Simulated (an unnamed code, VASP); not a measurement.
## Cross-check of Se (Selenium) between VASP and the unnamed code

Wanted: the spread between two codes on one cell, functional and k mesh. The cell is taken from a series of runs on this material, whose earlier steps may have relaxed, scaled, displaced or heated it; both programs get it as it stands.

Calculated with the unnamed code; plane waves, with VASP 6.6.1 beside it; PBE.

**1. Set-up**

It takes space group P3_121 (No. 152, trigonal). Conventional cell: a = 4.526 Å, b = 4.526 Å, c = 5.043 Å, α = 90.00°, β = 90.00°, γ = 120.00°. Nearest to Se lie 2 Se at 2.40 Å.

**2. VASP: zone-centre phonons, PBE**

Second derivatives magnify differences that forces hide, and they need a tight electronic threshold.

Lines of VASP's logs that name or quote its potential files are left out.

File INCAR:

```
SYSTEM = Se
PREC = Accurate
ENCUT = 500
EDIFF = 1E-08
NELM = 120
ISMEAR = 0
SIGMA = 0.01
LREAL = .FALSE.
ALGO = Normal
GGA = PE
NBANDS = 15
LORBIT = 11
LWAVE = .FALSE.
LCHARG = .FALSE.
ISIF = 2
IBRION = 8
LASPH = .TRUE.
GGA_COMPAT = .FALSE.
EFERMI = MIDGAP
KPAR = 2
```

File POSCAR:

```
Se
1.0
    4.5261785362      0.0000000000      0.0000000000
   -2.2630892681      3.9197855944      0.0000000000
    0.0000000000      0.0000000000      5.0434115679
Se
3
Direct
    0.2185763889      0.0000000000      0.3333333333
    0.0000000000      0.2185763889      0.6666666667
    0.7814236111      0.7814236111      0.0000000000
```

File KPOINTS:

```
Automatic mesh
0
Gamma
9 9 6
0 0 0
```

PAW data sets: Se (PBE family, release 64).

The run is started by

```sh
mpirun -np 2 vasp_std
```

Numbers of over 12 decimals in the logs are rounded to 6 here.

The program printed:

```text
[banner, memory and clock lines left out]
running    2 mpi-ranks, on    1 nodes
 distrk:  each k-point on    1 cores,    2 groups
 distr:  one band on    1 cores,    1 groups

 POSCAR found type information on POSCAR Se
 POSCAR found :  1 types and       3 ions
 LDA part: xc-table for (Slater+PW92), standard interpolation
 POSCAR, INCAR and KPOINTS ok, starting setup
 FFT: planning ... GRIDC
 FFT: planning ... GRID_SOFT
 FFT: planning ... GRID
 WAVECAR not read
 entering main loop
       N       E                     dE             d eps       ncg     rms          rms(c)
DAV:   1     0.829046893986E+02    0.82905E+02   -0.68956E+03  1860   0.950E+02
DAV:   2    -0.496117657456E+01   -0.87866E+02   -0.83788E+02  2517   0.159E+02
DAV:   3    -0.105535170530E+02   -0.55923E+01   -0.55710E+01  2147   0.459E+01
DAV:   4    -0.105976743559E+02   -0.44157E-01   -0.44145E-01  2518   0.489E+00
DAV:   5    -0.105980333175E+02   -0.35896E-03   -0.35895E-03  2308   0.434E-01    0.646E+00
DAV:   6    -0.105336156899E+02    0.64418E-01   -0.39020E-02  2364   0.128E+00    0.399E+00
DAV:   7    -0.105110617430E+02    0.22554E-01   -0.78937E-02  2147   0.180E+00    0.201E-01
DAV:   8    -0.105104894274E+02    0.57232E-03   -0.92942E-03  2203   0.609E-01    0.980E-02
DAV:   9    -0.105106223515E+02   -0.13292E-03   -0.29440E-04  2616   0.117E-01    0.316E-02
DAV:  10    -0.105106689029E+02   -0.46551E-04   -0.60370E-05  2224   0.537E-02    0.773E-03
DAV:  11    -0.105106725439E+02   -0.36410E-05   -0.94897E-06  2539   0.187E-02    0.392E-03
DAV:  12    -0.105106724185E+02    0.12549E-06   -0.19666E-06  2427   0.918E-03    0.196E-03
DAV:  13    -0.105106724046E+02    0.13878E-07   -0.33070E-07  2539   0.334E-03    0.426E-04
DAV:  14    -0.105106724064E+02   -0.18343E-08   -0.30722E-08  2357   0.112E-03
   1 F= -.10510672E+02 E0= -.10510672E+02  d E =0.000000E+00
 Linear response reoptimize wavefunctions to high precision
DAV:   1    -0.105106724225E+02   -0.16045E-07   -0.50132E-10  1966   0.149E-04
DAV:   2    -0.105106724224E+02    0.90949E-11   -0.51040E-11  1406   0.510E-05
 Linear response DOF=           3
 Linear response progress:
  Degree of freedom:   1/  3
       N       E                     dE             d eps       ncg     rms          rms(c)
RMM:   1    -0.841418562448E-01   -0.84142E-01    0.42058E-02  9459   0.153E+00
RMM:   2    -0.814291420206E-01    0.27127E-02   -0.26100E-03  6613   0.308E-01    0.122E-01
RMM:   3    -0.813146107688E-01    0.11453E-03   -0.66053E-05  7317   0.488E-02    0.726E-02
RMM:   4    -0.812616734497E-01    0.52937E-04   -0.53072E-05  7352   0.442E-02    0.144E-02
RMM:   5    -0.812562368489E-01    0.54366E-05   -0.64981E-07  7509   0.651E-03    0.459E-03
RMM:   6    -0.812496015144E-01    0.66353E-05   -0.50606E-07  7409   0.355E-03    0.547E-04
RMM:   7    -0.812496098564E-01   -0.83420E-08   -0.48392E-08  7502   0.759E-04    0.181E-04
 first order change of Fermi-energy  -0.11653E+00
 force on displaced ion       1 direction 1 :  -7.423   0.000   0.000
 Linear response progress:
  Degree of freedom:   2/  3
       N       E                     dE             d eps       ncg     rms          rms(c)
RMM:   1    -0.870596476554E-01   -0.87060E-01    0.36885E-02 16489   0.152E+00
RMM:   2    -0.847003757499E-01    0.23593E-02   -0.27412E-03 11551   0.305E-01    0.914E-02
RMM:   3    -0.845415121939E-01    0.15886E-03   -0.10900E-04 12850   0.544E-02    0.520E-02
RMM:   4    -0.845287125502E-01    0.12800E-04   -0.67812E-05 12969   0.443E-02    0.970E-03
RMM:   5    -0.845627584746E-01   -0.34046E-04   -0.16778E-06 13089   0.755E-03    0.373E-03
RMM:   6    -0.845887380613E-01   -0.25980E-04   -0.90939E-07 12946   0.430E-03    0.852E-04
RMM:   7    -0.845890512992E-01   -0.31324E-06    0.48878E-08 13115   0.102E-03    0.368E-04
RMM:   8    -0.845883690772E-01    0.68222E-06    0.37379E-08 12712   0.671E-04    0.928E-05
RMM:   9    -0.845881931858E-01    0.17589E-06   -0.11726E-09 12386   0.205E-04    0.222E-05
RMM:  10    -0.845881758954E-01    0.17290E-07   -0.39408E-09 13375   0.691E-05    0.109E-05
RMM:  11    -0.845882286553E-01   -0.52760E-07   -0.11829E-08 13398   0.224E-05    0.263E-06
RMM:  12    -0.845882349840E-01   -0.63287E-08    0.14228E-09 12948   0.974E-06    0.140E-06
 first order change of Fermi-energy   0.13265E-03
 force on displaced ion       1 direction 2 :  -0.007  -2.900  -1.774
 Linear response progress:
  Degree of freedom:   3/  3
       N       E                     dE             d eps       ncg     rms          rms(c)
RMM:   1    -0.916548172720E-01   -0.91655E-01    0.40780E-02 17426   0.158E+00
RMM:   2    -0.866596067721E-01    0.49952E-02   -0.39004E-03 11529   0.371E-01    0.138E-01
RMM:   3    -0.865899023517E-01    0.69704E-04   -0.19741E-04 12814   0.689E-02    0.755E-02
RMM:   4    -0.866157677098E-01   -0.25865E-04   -0.18735E-05 12938   0.293E-02    0.316E-02
RMM:   5    -0.866412044943E-01   -0.25437E-04   -0.51898E-06 12898   0.172E-02    0.493E-03
RMM:   6    -0.866226713104E-01    0.18533E-04   -0.26495E-06 12928   0.524E-03    0.110E-03
RMM:   7    -0.866244596514E-01   -0.17883E-05   -0.36092E-07 13170   0.132E-03    0.380E-04
RMM:   8    -0.866266778184E-01   -0.22182E-05    0.41687E-08 12695   0.687E-04    0.128E-04
RMM:   9    -0.866267760080E-01   -0.98190E-07    0.24331E-08 12630   0.249E-04    0.294E-05
RMM:  10    -0.866268377059E-01   -0.61698E-07   -0.44856E-09 13435   0.682E-05    0.112E-05
RMM:  11    -0.866268880586E-01   -0.50353E-07   -0.18437E-08 13110   0.312E-05    0.267E-06
RMM:  12    -0.866268768025E-01    0.11256E-07   -0.89582E-09 13151   0.934E-06    0.129E-06
RMM:  13    -0.866268838359E-01   -0.70334E-08   -0.13351E-08 11680   0.749E-06    0.340E-07
 first order change of Fermi-energy   0.10709E-03
 force on displaced ion       1 direction 3 :  -0.006  -1.774  -8.109
 Linear response finished
```

From OUTCAR (step 2):

```text
ion  position               nearest neighbor table
   1  0.219  0.000  0.333-   3 2.40   2 2.40
   2  0.000  0.219  0.667-   3 2.40   1 2.40
   3  0.781  0.781  0.000-   2 2.40   1 2.40

  LATTYP: Found a hexagonal cell.
 ALAT       =     4.5261785362
 C/A-ratio  =     1.1142758792

 Subroutine GETGRP returns: Found  6 space group operations
 (whereof  2 operations were pure point group operations)

The static configuration has the point symmetry C_2 .
 The point group associated with its full space group is D_3 .

 Found     62 irreducible k-points:

   k-points           NKPTS =     62   k-points in BZ     NKDIM =     62   number of bands    NBANDS=     15

   dimension x,y,z NGX =    36 NGY =   36 NGZ =   40
   dimension x,y,z NGXF=    72 NGYF=   72 NGZF=   80

   ENCUT  =  500.0 eV  36.75 Ry    6.06 a.u.   8.25  8.25  9.20*2*pi/ulx,y,z

   NELECT =      18.0000    total number of electrons

 k-points in reciprocal lattice and weights: Automatic mesh
   0.00000000  0.00000000  0.00000000       0.002
   0.11111111 -0.00000000  0.00000000       0.012
   0.22222222 -0.00000000  0.00000000       0.012
   0.33333333 -0.00000000  0.00000000       0.012
   0.44444444 -0.00000000  0.00000000       0.012
   0.11111111  0.11111111  0.00000000       0.012
   0.22222222  0.11111111  0.00000000       0.025
   0.33333333  0.11111111  0.00000000       0.025
   0.44444444  0.11111111  0.00000000       0.012
[...]
0.33333333  0.22222222  0.50000000       0.025
   0.33333333  0.33333333  0.50000000       0.004

 average (electrostatic) potential at core
       1 -56.8459       2 -56.8459       3 -56.8459

  Total        0.0474355      0.0474355      0.0742940      0.0000000      0.0000000      0.0000000
  in kB        0.8493667      0.8493667      1.3302892      0.0000000      0.0000000      0.0000000
  external PRESSURE =       1.0096742 kB  Pullay stress =       0.0000000 kB

  energy-cutoff  :      500.00
  volume of cell :       89.48
      direct lattice vectors                 reciprocal lattice vectors
     4.526178536  0.000000000  0.000000000     0.220936932  0.127557997  0.000000000
    -2.263089268  3.919785594  0.000000000     0.000000000  0.255115994  0.000000000
     0.000000000  0.000000000  5.043411568     0.000000000  0.000000000  0.198278484

 POSITION                                       TOTAL-FORCE (eV/Angst)
 -----------------------------------------------------------------------------------
      0.98932      0.00000      1.68114         0.027531      0.000000     -0.000000
     -0.49466      0.85677      3.36227        -0.013766      0.023843      0.000000
      1.76843      3.06301      0.00000        -0.013766     -0.023843      0.000000
 -----------------------------------------------------------------------------------
    total drift:                                0.000000      0.000001     -0.000000

 Eigenvectors and eigenvalues of the dynamical matrix
 ----------------------------------------------------

   1 f  =    6.971254 THz    43.801679 2PiTHz  232.535996 cm-1    28.830776 meV
             X         Y         Z           dx          dy          dz
      0.989316  0.000000  1.681137    -0.577350   -0.000000    0.000000
     -0.494658  0.856773  3.362274     0.288675   -0.500000   -0.000000
      1.768431  3.063013  0.000000     0.288675    0.500000    0.000000

   2 f  =    6.596216 THz    41.445249 2PiTHz  220.026092 cm-1    27.279746 meV
             X         Y         Z           dx          dy          dz
      0.989316  0.000000  1.681137     0.218626    0.139718    0.392558
     -0.494658  0.856773  3.362274     0.011518   -0.259187    0.336088
      1.768431  3.063013  0.000000    -0.230390    0.119627   -0.728646

   3 f  =    6.596216 THz    41.445249 2PiTHz  220.026092 cm-1    27.279746 meV
             X         Y         Z           dx          dy          dz
      0.989316  0.000000  1.681137     0.139613   -0.218790   -0.614724
     -0.494658  0.856773  3.362274    -0.259292   -0.011681    0.647327
      1.768431  3.063013  0.000000     0.119522    0.230226   -0.032603

   4 f  =    3.807537 THz    23.923459 2PiTHz  127.005753 cm-1    15.746699 meV
             X         Y         Z           dx          dy          dz
      0.989316  0.000000  1.681137     0.423496    0.294020   -0.208994
     -0.494658  0.856773  3.362274     0.041942   -0.513691   -0.156751
      1.768431  3.063013  0.000000    -0.466779    0.220600    0.365745

   5 f  =    3.807537 THz    23.923459 2PiTHz  127.005753 cm-1    15.746699 meV
             X         Y         Z           dx          dy          dz
      0.989316  0.000000  1.681137    -0.293400    0.424390   -0.301663
     -0.494658  0.856773  3.362274     0.514310    0.042836    0.331826
      1.768431  3.063013  0.000000    -0.219981   -0.465885   -0.030162

   6 f  =    2.557716 THz    16.070607 2PiTHz   85.316239 cm-1    10.577861 meV
             X         Y         Z           dx          dy          dz
      0.989316  0.000000  1.681137     0.000000    0.577350    0.000022
     -0.494658  0.856773  3.362274    -0.500000   -0.288675    0.000022
      1.768431  3.063013  0.000000     0.500000   -0.288675    0.000022

   7 f/i=    0.000096 THz     0.000602 2PiTHz    0.003198 cm-1     0.000396 meV
             X         Y         Z           dx          dy          dz
      0.989316  0.000000  1.681137    -0.000000    0.000022   -0.577350
     -0.494658  0.856773  3.362274    -0.000019   -0.000011   -0.577350
      1.768431  3.063013  0.000000     0.000019   -0.000011   -0.577350

   8 f/i=    0.003754 THz     0.023589 2PiTHz    0.125230 cm-1     0.015527 meV
             X         Y         Z           dx          dy          dz
      0.989316  0.000000  1.681137     0.416450   -0.399908   -0.000155
     -0.494658  0.856773  3.362274     0.416196   -0.400789   -0.000062
      1.768431  3.063013  0.000000     0.415560   -0.400128    0.000216

   9 f/i=    0.003754 THz     0.023589 2PiTHz    0.125230 cm-1     0.015527 meV
             X         Y         Z           dx          dy          dz
      0.989316  0.000000  1.681137    -0.400642   -0.415687   -0.000161
     -0.494658  0.856773  3.362274    -0.399761   -0.415942    0.000214
      1.768431  3.063013  0.000000    -0.400422   -0.416577   -0.000054

 ELASTIC MODULI CONTR FROM IONIC RELAXATION (kBar)
 Direction    XX          YY          ZZ          XY          YZ          ZX
 --------------------------------------------------------------------------------
 XX        -378.8766   -211.8273   -351.5769     -0.0000   -122.6752      0.0000
 YY        -211.8273   -378.8766   -351.5769     -0.0000    122.6752     -0.0000
 ZZ        -351.5769   -351.5769   -418.5052     -0.0000      0.0000      0.0000
 XY          -0.0000     -0.0000     -0.0000    -84.0481      0.0000   -119.6423
 YZ        -122.6752    122.6752      0.0000      0.0000   -276.5794      0.0000
 ZX           0.0000     -0.0000     -0.0000   -119.6423      0.0000   -280.6598
 --------------------------------------------------------------------------------
```

(Continued in part 2 of 2.)

[Lines on the potential files, build, host, timing and source positions are cut from VASP's logs without a mark.]

[Logs are printed without paths, hosts, clocks, repeated set-up lines and the standing remarks that a program may print on its own settings, such as how far it seeks lower states.]

[Hosts, paths, dates, database ids (printed as entryN), source tags and the programs' standing remarks are cut or masked in the printed files.]

[VASP runs that did not converge can be left out without a line of their own.]
